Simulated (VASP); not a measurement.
# NiPtF6 (R-3) in VASP: single point with r2SCAN+U

Aim: the single point of NiPtF6 with r2SCAN+U.

All numbers are computed with VASP 6.6.1; they aren't measurements. Logs are shortened: lines on timing, memory, paths and dates and some standing lists are left out, and cuts for length are marked.

### 1 The cell of the first run

It takes space group R-3 (No. 148, trigonal). The conventional cell has a = 4.933 Å, b = 4.933 Å, c = 13.688 Å, α = 90.00°, β = 90.00°, γ = 120.00°. Ni (site symmetry -3) has 6 F at 1.96 Å within 2.6 Å. Within 2.5 Å of F (site symmetry 1) lie 1 Pt at 1.90 Å and 1 Ni at 1.96 Å. Within 2.5 Å of Pt (site symmetry -3) lie 6 F at 1.90 Å.

### 2 Single point, r2SCAN+U

Contents of POSCAR:

```
NiPtF6
1.0
    2.4663784400      1.4239658400      4.5625499800
   -2.4663784400      1.4239658400      4.5625499800
    0.0000000000     -2.8479316900      4.5625499800
Ni F Pt
1 6 1
Direct
    0.5000000000      0.5000000000      0.5000000000
    0.2420000000      0.6270000000      0.8820000000
    0.8820000000      0.2420000000      0.6270000000
    0.6270000000      0.8820000000      0.2420000000
    0.7580000000      0.3730000000      0.1180000000
    0.1180000000      0.7580000000      0.3730000000
    0.3730000000      0.1180000000      0.7580000000
    0.0000000000      0.0000000000      0.0000000000
```

Contents of INCAR.step1:

```
SYSTEM = NiPtF6
PREC     = Accurate       ! precision mode
ENCUT    = 520            ! plane-wave cutoff, eV
ISMEAR   = -1             ! smearing method
SIGMA    = 0.1            ! smearing width, eV
LREAL    = .FALSE.        ! projectors in reciprocal space
LASPH    = .TRUE.         ! aspherical terms in the spheres
NELM     = 150            ! most SCF steps
LMAXMIX  = 4              ! l up to which the mixer works
LDAU     = .TRUE.         ! DFT+U
LDAUTYPE = 1            
LDAUL    = 2 -1 -1        ! shell
LDAUU    = 3.18 0 0       ! U, eV
LDAUJ    = 0.94 0 0     
NBANDS   = 41             ! bands
GGA      = PE             ! functional
ALGO     = Normal         ! electronic algorithm
EDIFF    = 1E-4           ! SCF threshold, eV
LWAVE    = .TRUE.         ! write WAVECAR
LCHARG   = .FALSE.        ! write CHGCAR
```

Contents of INCAR.step2:

```
SYSTEM = NiPtF6
PREC     = Accurate       ! precision mode
ENCUT    = 520            ! plane-wave cutoff, eV
EDIFF    = 1E-6           ! SCF threshold, eV
ISMEAR   = -1             ! smearing method
SIGMA    = 0.1            ! smearing width, eV
LREAL    = .FALSE.        ! projectors in reciprocal space
LASPH    = .TRUE.         ! aspherical terms in the spheres
NELM     = 150            ! most SCF steps
ALGO     = Normal         ! electronic algorithm
ISIF     = 2              ! what is computed and relaxed
LWAVE    = .FALSE.        ! write WAVECAR
LCHARG   = .FALSE.        ! write CHGCAR
LMAXMIX  = 4              ! l up to which the mixer works
LDAU     = .TRUE.         ! DFT+U
LDAUTYPE = 1            
LDAUL    = 2 -1 -1        ! shell
LDAUU    = 3.18 0 0       ! U, eV
LDAUJ    = 0.94 0 0     
LDAUPRINT= 1            
METAGGA  = R2SCAN         ! meta-GGA
LMIXTAU  = .TRUE.       
NBANDS   = 41             ! bands
ISTART   = 1
```

Contents of KPOINTS:

```
Automatic mesh
0
G
  5 5 5
  0 0 0
```

Potentials or basis: VASP PAW PBE potentials, release 64 (Ni, F, Pt).

On the command line:

```bash
$ cat potpaw_PBE.64/Ni/POTCAR potpaw_PBE.64/F/POTCAR potpaw_PBE.64/Pt/POTCAR > POTCAR
$ cp INCAR.step1 INCAR
$ mpirun -np 1 vasp_std > vasp.out
$ cp INCAR.step2 INCAR
$ mpirun -np 1 vasp_std > vasp.out
```

OUTCAR:

```text
SYSTEM = NiPtF6
   PREC = Accurate
   ENCUT = 520
   EDIFF = 1E-6
   ISMEAR = -1
   LREAL = .FALSE.
   LASPH = .TRUE.
   NELM = 150
   ISIF = 2
   METAGGA = R2SCAN
   ISTART = 1

 ion  position               nearest neighbor table
   1  0.500  0.500  0.500-   3 1.96   6 1.96   5 1.96   2 1.96   4 1.96   7 1.96
   2  0.242  0.627  0.882-   8 1.90   1 1.96
   3  0.882  0.242  0.627-   8 1.90   1 1.96
   4  0.627  0.882  0.242-   8 1.90   1 1.96
   5  0.758  0.373  0.118-   8 1.90   1 1.96
   6  0.118  0.758  0.373-   8 1.90   1 1.96
   7  0.373  0.118  0.758-   8 1.90   1 1.96
   8  0.000  0.000  0.000-   2 1.90   5 1.90   3 1.90   6 1.90   4 1.90   7 1.90

  LATTYP: Found a trigonal (rhomboedric) cell.
 ALAT       =     5.3784350552
 COS(alpha) =     0.5794300947

  Lattice vectors:

 A1 = (   2.4663784400,   1.4239658400,   4.5625499800)
 A2 = (  -2.4663784400,   1.4239658400,   4.5625499800)
 A3 = (   0.0000000000,  -2.8479316900,   4.5625499800)

Analysis of symmetry for initial positions (statically):
=====================================================================
 Subroutine PRICEL returns:
 Original cell was already a primitive cell.

 Routine SETGRP: Setting up the symmetry group for a
 trigonal (rhombohedral) supercell.

 Subroutine GETGRP returns: Found  6 space group operations
 (whereof  6 operations were pure point group operations)
 out of a pool of 12 trial point group operations.

The static configuration has the point symmetry S_6 .

Analysis of symmetry for dynamics (positions and initial velocities):
=====================================================================
 Subroutine PRICEL returns:
 Original cell was already a primitive cell.

 Routine SETGRP: Setting up the symmetry group for a
 trigonal (rhombohedral) supercell.

 Subroutine GETGRP returns: Found  6 space group operations
 (whereof  6 operations were pure point group operations)
 out of a pool of 12 trial point group operations.

The dynamic configuration has the point symmetry S_6 .

 Subroutine INISYM returns: Found  6 space group operations
 (whereof  6 operations are pure point group operations),
 and found     1 'primitive' translations

----------------------------------------------------------------------------------------

                                     Primitive cell

  volume of cell :      96.1431

  direct lattice vectors                    reciprocal lattice vectors
     2.466378440  1.423965840  4.562549980     0.202726391  0.117044006  0.073058560
    -2.466378440  1.423965840  4.562549980    -0.202726391  0.117044006  0.073058560
     0.000000000 -2.847931690  4.562549980     0.000000000 -0.234088012  0.073058560

  length of vectors
     5.378435055  5.378435055  5.378436318     0.245224065  0.245224065  0.245223878

  position of ions in fractional coordinates (direct lattice)
     0.500000000  0.500000000  0.500000000
     0.242000000  0.627000000  0.882000000
     0.882000000  0.242000000  0.627000000
     0.627000000  0.882000000  0.242000000
     0.758000000  0.373000000  0.118000000
     0.118000000  0.758000000  0.373000000
     0.373000000  0.118000000  0.758000000
     0.000000000  0.000000000  0.000000000

  ion indices of the primitive-cell ions
   primitive index   ion index
                 1           1
                 2           2
                 3           3
                 4           4
                 5           5
                 6           6
                 7           7
                 8           8

----------------------------------------------------------------------------------------
[... 61 lines left out ...]
   ICHARG =      0    charge: 1-file 2-atom 10-const
   ISPIN  =      1    spin polarized calculation?
   LNONCOLLINEAR =      F non collinear calculations
   LSORBIT =      F    spin-orbit coupling
   LASPH  =      T    aspherical Exc in radial PAW
   ENCUT  =  520.0 eV  38.22 Ry    6.18 a.u.  10.00 10.00 10.00*2*pi/ulx,y,z
   NELM   =    150;   NELMIN=  2; NELMDL=  0     # of ELM steps
   EDIFF  = 0.1E-05   stopping-criterion for ELM
   LREAL  =      F    real-space projection
   EDIFFG = 0.1E-04   stopping-criterion for IOM
   NSW    =      0    number of steps for IOM
   IBRION =     -1    ionic relax: 0-MD 1-quasi-New 2-CG
   NFREE  =      0    steps in history (QN), initial steepest desc. (CG)
   ISIF   =      2    stress and relaxation
   ISYM   =      2    0-nonsym 1-usesym 2-fastsym
   POTIM  = 0.5000    time-step for ionic-motion
   TEBEG  =    0.0;   TEEND  =   0.0 temperature during run
   PSTRESS=    0.0 pullay stress
   NELECT =      62.0000    total number of electrons
   NUPDOWN=      -1.0000    fix difference up-down
   EMIN   =  10.00;   EMAX   =-10.00  energy-range for DOS
   EFERMI =   0.00;   METHOD = LEGACY
   ISMEAR =    -1;   SIGMA  =   0.10  broadening in eV -4-tet -1-fermi 0-gaus
   EFERMI_NEDOS =   21; number of points for ismear=-14 and -15
   IALGO  =     38    algorithm
   IMIX   =      4    mixing-type and parameters
     AMIX     =   0.40;   BMIX     =  1.00
     AMIX_MAG =   1.60;   BMIX_MAG =  1.00
  volume/ion in A,a.u.               =      12.02        81.10
  Fermi-wavevector in a.u.,A,eV,Ry     =   1.414380  2.672790 27.218044  2.000470
  Thomas-Fermi vector in A             =   2.535928
   LORBIT       =      0    0 simple, 1 ext, 2 COOP (PROOUT), +10 PAW based schemes
 LDA+U is selected, type is set to LDAUTYPE =  1
   angular momentum for each species LDAUL =     2   -1   -1
   U (eV)           for each species LDAUU =   3.2  0.0  0.0
   J (eV)           for each species LDAUJ =   0.9  0.0  0.0
   METAGGA = R2SCAN    functional components
   LHFCALC =     F    Hartree Fock is set to
   AEXX    =    0.0000 exact exchange contribution
   IVDW    =     0    specifies the selected vdW correction
   LEPSILON=     F    determine dielectric tensor
   LRPA    =     F    only Hartree local field effects (RPA)
 non-spin polarized calculation
  energy-cutoff  :      520.00
  volume of cell :       96.14
 maximum number of plane-waves:      2600
   NGX = 19   NGY = 19   NGZ = 19

atom =   1  type =  1  l = 2

 onsite density matrix

spin component  1

  0.8535  0.1525  0.0000  0.0828  0.0000
  0.1525  0.7224  0.0000  0.0000  0.0828
  0.0000  0.0000  0.9788 -0.0000  0.0000
  0.0828  0.0000 -0.0000  0.7224 -0.1525
  0.0000  0.0828  0.0000 -0.1525  0.8535

spin component  2

  0.8535  0.1525  0.0000  0.0828  0.0000
  0.1525  0.7224  0.0000  0.0000  0.0828
  0.0000  0.0000  0.9788 -0.0000  0.0000
  0.0828  0.0000 -0.0000  0.7224 -0.1525
  0.0000  0.0828  0.0000 -0.1525  0.8535

 occupancies and eigenvectors

  o =  0.6025  v =  0.2711  0.0003  0.0000 -0.8226 -0.4999  0.0000  0.0000  0.0000  0.0000  0.0000      0.0000  0.0000  0.0000  0.0000  0.0000  0.0000  0.0000  0.0000  0.0000  0.0000
  o =  0.6025  v =  0.0000  0.0000  0.0000  0.0000  0.0000  0.2711  0.0003  0.0000 -0.8226 -0.4999      0.0000  0.0000  0.0000  0.0000  0.0000  0.0000  0.0000  0.0000  0.0000  0.0000
  o =  0.6025  v = -0.4999  0.8226  0.0000  0.0003 -0.2711  0.0000  0.0000  0.0000  0.0000  0.0000      0.0000  0.0000  0.0000  0.0000  0.0000  0.0000  0.0000  0.0000  0.0000  0.0000
  o =  0.6025  v =  0.0000  0.0000  0.0000  0.0000  0.0000 -0.4999  0.8226  0.0000  0.0003 -0.2711      0.0000  0.0000  0.0000  0.0000  0.0000  0.0000  0.0000  0.0000  0.0000  0.0000
  o =  0.9734  v =  0.0000  0.0000  0.0000  0.0000  0.0000  0.3930  0.0004  0.0002  0.5686 -0.7226      0.0000  0.0000  0.0000  0.0000  0.0000  0.0000  0.0000  0.0000  0.0000  0.0000
  o =  0.9734  v =  0.3930  0.0004  0.0002  0.5686 -0.7226  0.0000  0.0000  0.0000  0.0000  0.0000      0.0000  0.0000  0.0000  0.0000  0.0000  0.0000  0.0000  0.0000  0.0000  0.0000
  o =  0.9734  v = -0.7226 -0.5686  0.0001  0.0004 -0.3930  0.0000  0.0000  0.0000  0.0000  0.0000      0.0000  0.0000  0.0000  0.0000  0.0000  0.0000  0.0000  0.0000  0.0000  0.0000
  o =  0.9734  v =  0.0000  0.0000  0.0000  0.0000  0.0000 -0.7226 -0.5686  0.0001  0.0004 -0.3930      0.0000  0.0000  0.0000  0.0000  0.0000  0.0000  0.0000  0.0000  0.0000  0.0000
  o =  0.9788  v =  0.0000  0.0000  0.0000  0.0000  0.0000  0.0000 -0.0001 -1.0000  0.0001 -0.0002      0.0000  0.0000  0.0000  0.0000  0.0000  0.0000  0.0000  0.0000  0.0000  0.0000
  o =  0.9788  v =  0.0000 -0.0001 -1.0000  0.0001 -0.0002  0.0000  0.0000  0.0000  0.0000  0.0000      0.0000  0.0000  0.0000  0.0000  0.0000  0.0000  0.0000  0.0000  0.0000  0.0000

 number of electron      62.0000000 magnetization

 Free energy of the ion-electron system (eV)
  ---------------------------------------------------
  ext. energy  EPLUGINS =         0.00000000
  ---------------------------------------------------
  free energy    TOTEN  =       -93.13447133 eV

  energy without entropy =      -92.90078312  energy(sigma->0) =      -93.01762722

 E-fermi :   1.8592     XC(G=0): -10.6531

 val. band max:        1.8469361571   @ k =  -0.4000   0.4000   0.0000
 cond. band min:       1.8615773521   @ k =  -0.4000  -0.4000   0.2000
 fundamental gap:      0.0146411950
 Fermi energy:         1.8591607581

 k-point     1 :       0.0000    0.0000    0.0000
  band No.  band energies     occupation
      1     -23.9924      2.00000
      2     -23.3224      2.00000
      3     -23.3224      2.00000
      4     -23.1181      2.00000
      5     -22.9989      2.00000
      6     -22.9989      2.00000
[... 1001 lines left out ...]
     40      15.7548      0.00000
     41      15.9215      0.00000

------------------------ aborting loop because EDIFF is reached ----------------------------------------

  FORCE on cell =-STRESS in cart. coord.  units (eV):
  Direction    XX          YY          ZZ          XY          YZ          ZX
  --------------------------------------------------------------------------------------
  -------------------------------------------------------------------------------------
  Total        5.7925386      5.7925515      5.6343315      0.0000320     -0.0000000     -0.0000000
  in kB       96.5297866     96.5300018     93.8933443      0.0005339     -0.0000001     -0.0000000
  external PRESSURE =      95.6510442 kB  Pullay stress =       0.0000000 kB

 VOLUME and BASIS-vectors are now :
 -----------------------------------------------------------------------------
  energy-cutoff  :      520.00
  volume of cell :       96.14
      direct lattice vectors                 reciprocal lattice vectors
     2.466378440  1.423965840  4.562549980     0.202726391  0.117044006  0.073058560
    -2.466378440  1.423965840  4.562549980    -0.202726391  0.117044006  0.073058560
     0.000000000 -2.847931690  4.562549980     0.000000000 -0.234088012  0.073058560

 POSITION                                       TOTAL-FORCE (eV/Angst)
 -----------------------------------------------------------------------------------
      0.00000     -0.00000      6.84382         0.000000     -0.000000     -0.000000
     -0.94956     -1.27445      7.98903         1.486437      0.129212     -1.011829
      1.57848     -0.18512      7.98903        -0.855119      1.222687     -1.011829
     -0.62893      1.45956      7.98903        -0.631317     -1.351899     -1.011829
      0.94956      1.27445      5.69862        -1.486437     -0.129212      1.011829
     -1.57848      0.18512      5.69862         0.855119     -1.222687      1.011829
      0.62893     -1.45956      5.69862         0.631317      1.351899      1.011829
      0.00000      0.00000      0.00000        -0.000000      0.000000     -0.000000
 -----------------------------------------------------------------------------------
    total drift:                                0.000000     -0.000000      0.000000

  FREE ENERGIE OF THE ION-ELECTRON SYSTEM (eV)
  ---------------------------------------------------
  free  energy   TOTEN  =       -93.1344713287 eV

  energy  without entropy=      -92.9007831212  energy(sigma->0) =      -93.01762722
```

Run time: 6.8 min. Hardware: 1 thread of Intel Xeon Platinum 8259CL at 2.50GHz (Skylake/Cascade Lake), shared host; peak memory 0.3 GiB.

Results:

```yaml
Free_energy: -93.1345 eV
Pressure: 9.6 GPa
Largest_force: 1.803 eV/Å
Band_gap_on_the_k_mesh: zero (bands 31 and 32 overlap by 0.27 eV)
```

Forces on the atoms (eV/Å):
```
Ni   0.000  0.000  0.000
F    1.486  0.129 -1.012
F   -0.855  1.223 -1.012
F   -0.631 -1.352 -1.012
F   -1.486 -0.129  1.012
F    0.855 -1.223  1.012
F    0.631  1.352  1.012
Pt   0.000  0.000  0.000
```

Stress tensor (GPa, compression positive):
```
9.65 0.00 0.00
0.00 9.65 0.00
0.00 0.00 9.39
```

Levels at points of the mesh, in eV from the Fermi level:
```
           k point  band 27  band 28  band 29  band 30  band 31  band 32  band 33  band 34  band 35  band 36
(0.00, 0.00, 0.00)    -2.76    -1.78    -1.78    -1.28    -0.16    -0.16     2.88     2.88     4.83    11.25
```

Eigenvalues of the final occupation matrices:
| site | spin | trace | eigenvalues |
| --- | --- | --- | --- |
| site 1 d | 1 | 4.13 | 0.60 0.60 0.97 0.97 0.98 |
| site 1 d | 2 | 4.13 | 0.60 0.60 0.97 0.97 0.98 |

Caveat: the cell stands under pressure; the PAW data sets were made with another functional, which shifts forces and pressure a little; spin-orbit coupling is left out, which moves the levels of the heavy elements; the run has no spin polarisation; U without spin polarisation on a metal has little footing. Spin polarisation is off, so any magnetic state and its effect on volume and gap are missing.
